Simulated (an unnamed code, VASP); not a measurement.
# Cu3N: VASP beside the unnamed code, part 2 of 2

Aim: how closely do two programs agree when they are given the same cell, functional and k mesh?

VASP 6.6.1 and the unnamed code.

So far. Step 4 (Side by side): The walks stopped with 0.03 GPa left in the unnamed code and 0.08 GPa in VASP; each walk ends within a tolerance, so the volume difference is uncertain by about these residues over the bulk modulus, most in soft cells.

## (5) VASP: relaxation of cell and atoms, PBE with D3(BJ)

Level of this step: PBE with D3(BJ), no spin polarisation; plane waves and PAW (Cu, N) (VASP).

The relaxed volume is the usual yardstick between codes: its relative difference is about their pressure difference at one cell divided by the bulk modulus.

Input file INCAR:

```
SYSTEM = Cu3N
PREC = Accurate
ENCUT = 560
EDIFF = 1E-06
NELM = 100
ISMEAR = -1
SIGMA = 0.05
LREAL = .FALSE.
ALGO = Normal
GGA = PE
IVDW = 12
NBANDS = 25
LASPH = .TRUE.
LORBIT = 11
LWAVE = .FALSE.
LCHARG = .FALSE.
KPAR = 2
IBRION = 2
NSW = 60
ISIF = 3
EDIFFG = -0.01
```

Input file POSCAR:

```
Cu3N
1.0
    3.8140000000      0.0000000000      0.0000000000
    0.0000000000      3.8140000000      0.0000000000
    0.0000000000      0.0000000000      3.8140000000
Cu N
3 1
Direct
    0.5000000000      0.0000000000      0.0000000000
    0.0000000000      0.5000000000      0.0000000000
    0.0000000000      0.0000000000      0.5000000000
    0.0000000000      0.0000000000      0.0000000000
```

Input file KPOINTS:

```
Automatic mesh
0
Gamma
6 6 6
0 0 0
```

Potentials, in the order of the species: Cu and N (PBE family, release 64).

Command:

```
mpirun -np 2 vasp_std
```

Numbers of over 12 decimals in the logs are rounded to 6 here.

What it wrote:

```text
[... set-up lines as in an earlier step ...]
 entering main loop
       N       E                     dE             d eps       ncg     rms          rms(c)
[... 14 cycles as in an earlier step ...]
   1 F= -.19753181E+02 E0= -.19752449E+02  d E =-.197532E+02
[...]
N       E                     dE             d eps       ncg     rms          rms(c)
DAV:   1    -0.189540337285E+02   -0.57616E+00   -0.81977E+00  1040   0.576E+01    0.663E+00
DAV:   2    -0.186943058664E+02    0.25973E+00   -0.62890E+00  1091   0.576E+01    0.347E+00
DAV:   3    -0.183560445138E+02    0.33826E+00   -0.13091E+00  1067   0.289E+01    0.797E-01
DAV:   4    -0.183489539849E+02    0.70905E-02   -0.31990E-02  1114   0.162E+00    0.570E-01
[...]
DAV:   8    -0.183433237302E+02    0.32839E-06   -0.24198E-05  1435   0.487E-02    0.149E-02
DAV:   9    -0.183433194476E+02    0.42826E-05   -0.73705E-06  1198   0.354E-02    0.295E-03
DAV:  10    -0.183433192114E+02    0.23617E-06   -0.95597E-07   708   0.741E-03
   2 F= -.19759653E+02 E0= -.19758423E+02  d E =-.647270E-02
 trial-energy change:   -0.006473  1 .order   -0.005737   -0.020483    0.009008
 step:   0.7244(harm=  0.6946)  dis= 0.00000  next Energy=   -19.760879 (dE=-0.770E-02)
[...]
N       E                     dE             d eps       ncg     rms          rms(c)
DAV:   1    -0.183995849708E+02   -0.56266E-01   -0.62930E-01  1046   0.165E+01    0.168E+00
DAV:   2    -0.183737245755E+02    0.25860E-01   -0.37591E-01  1084   0.142E+01    0.765E-01
DAV:   3    -0.183574337296E+02    0.16291E-01   -0.72837E-02  1076   0.673E+00    0.278E-01
DAV:   4    -0.183564694772E+02    0.96425E-03   -0.13820E-03  1456   0.628E-01    0.135E-01
DAV:   5    -0.183561403146E+02    0.32916E-03   -0.31307E-04  1669   0.427E-01    0.244E-02
DAV:   6    -0.183561273047E+02    0.13010E-04   -0.95334E-05  1502   0.123E-01    0.523E-03
DAV:   7    -0.183561284313E+02   -0.11266E-05   -0.68411E-06   980   0.193E-02    0.399E-03
DAV:   8    -0.183561294487E+02   -0.10173E-05   -0.31357E-07   523   0.104E-02    0.675E-04
DAV:   9    -0.183561295238E+02   -0.75192E-07   -0.11910E-07   504   0.734E-03
   3 F= -.19760999E+02 E0= -.19759921E+02  d E =-.781816E-02
[...]
reached required accuracy - stopping structural energy minimisation
```

Hardware: 2 MPI ranks of AMD EPYC 7R13 (Zen 3), shared host.

Parts of OUTCAR (step 5):

```text
 Edisp (eV)   -1.41633

 Edisp (eV)   -1.40487

  Total       0.01337     0.01337     0.01337     0.00000    -0.00000     0.00000
  in kB       0.39372     0.39372     0.39372     0.00000    -0.00000     0.00000
  external pressure =        0.39 kB  Pullay stress =        0.00 kB

 POSITION                                       TOTAL-FORCE (eV/Angst)
 -----------------------------------------------------------------------------------
      1.89446     -0.00000      0.00000         0.000000      0.000000      0.000000
     -0.00000      1.89446      0.00000         0.000000      0.000000      0.000000
     -0.00000     -0.00000      1.89446        -0.000000     -0.000000      0.000000
      0.00000      0.00000      0.00000         0.000000      0.000000      0.000000
 -----------------------------------------------------------------------------------
    total drift:                                0.000000      0.000000      0.000000

  FREE ENERGIE OF THE ION-ELECTRON SYSTEM (eV)
  ---------------------------------------------------
  free  energy   TOTEN  =       -19.7609989086 eV

  energy  without entropy=      -19.7588438688  energy(sigma->0) =      -19.75992139

[... 2 parts as in an earlier step ...]

[... 2 further parts left out ...]
[key lines of the parts left out:]
E-fermi :   5.2138
```

## (6) the unnamed code: relaxation of cell and atoms, PBE with D3(BJ)

The same cell, functional, mesh and smearing now go to the unnamed code, which takes its cutoff from its data sets.

Input file input.yaml:

```yaml
crystal:
  lattice:
    - [3.814, 0.0, 0.0]
    - [0.0, 3.814, 0.0]
    - [0.0, 0.0, 3.814]
  atoms:
    - { symbol: Cu, position: [0.5, 0.0, 0.0] }
    - { symbol: Cu, position: [0.0, 0.5, 0.0] }
    - { symbol: Cu, position: [0.0, 0.0, 0.5] }
    - { symbol: "N", position: [0.0, 0.0, 0.0] }
hamiltonian:
  xc: pbe
  pseudopotentials: { kind: paw }
  dispersion: d3bj
kpoints:
  mp_grid: { grid: [6, 6, 6] }
scf:
  occupations: { method: fermi_dirac, width: 0.05 }
relax:
  f_tol: 0.01
  max_steps: 60
  cell: { stress_tol: 0.05 }
output:
  forces: true
  stress: true
  write_density: true
  write_potential: true
  elf: true
  volumetric_format: npy
```

Command:

```
dft run input.yaml --threads 4 --pin off --max-ram 9216MiB --backend cpu --events-out ev --progress --plain --runs-dir out
```

What it wrote:

```text
[...]
Crystal: 4 atoms, lattice volume = 55.481 Å³
Basis set: ecut = 420 eV, 1045 PW (Γ), exchange–correlation on 54×54×54 points (8 copies of the dense FFT grid, shifted against one another)
Bands: 38, of which v1, the nominal top of the filled ones, is band 31 counted from 1 (30 counted from 0)
Symmetry: 48 space group operations
[...]
k-points: 20 of 216
[...]
--- Relaxed structure (4 steps of the walk, 4 accepted, 1 SCFs on fresh bases) ---
[...]
cell:  # Å, volume = 54.1589 Å³
    - [3.783467, 0, 0]
    - [0, 3.783467, 0.0]
    - [0, 0.0, 3.783467]
  atoms:
    - { symbol: Cu, position: [0.500000, 0, 0] }
    - { symbol: Cu, position: [0, 0.500000, 0] }
    - { symbol: Cu, position: [0, 0, 0.500000] }
    - { symbol: N, position: [0, 0, 0] }
[key lines of the parts left out:]
SCF converged after 8 iterations
Free energy (F): -20259.711954 eV
Fermi energy:    11.657867 eV
P = ⅓ Tr σ = -0.0321 GPa (-0.321 kbar)
```

Wall time 3.5 s (4 threads of Arm Neoverse V1, shared host); peak memory 0.37 GiB; 12 s of CPU time.

## (7) Side by side

Both answers:

| quantity | unnamed code | VASP | difference |
| --- | --- | --- | --- |
| volume (Å³) | 54.16 | 54.39 | -0.43 % |
| edge a after relaxation, in the typed setting (Å) | 3.784 | 3.789 | -0.14 % |

The walks stopped with -0.03 GPa left in the unnamed code and 0.04 GPa in VASP; each walk ends within a tolerance, so the volume difference is uncertain by about these residues over the bulk modulus, most in soft cells.

## (8) What came out

| Item | Value |
| --- | --- |
| difference in volume (relaxation of cell and atoms, PBE) | -0.50 % |
| difference in volume (relaxation of cell and atoms, PBE with D3(BJ)) | -0.43 % |

**Reading.** The difference in volume is -0.50 % (relaxation of cell and atoms, PBE), within the 1.2 % picked in this series as the mark of a large difference, as far as the stopping tolerances let one tell. How closely two codes agree says nothing of how well the functional describes the real material.

[Lines on the potential files, build, host, timing and source positions are cut from VASP's logs without a mark.]

[Logs are printed without paths, hosts, clocks, repeated set-up lines and the standing remarks that a program may print on its own settings, such as how far it seeks lower states.]

[Hosts, paths, dates, database ids (printed as entryN), source tags and the programs' standing remarks are cut or masked in the printed files.]
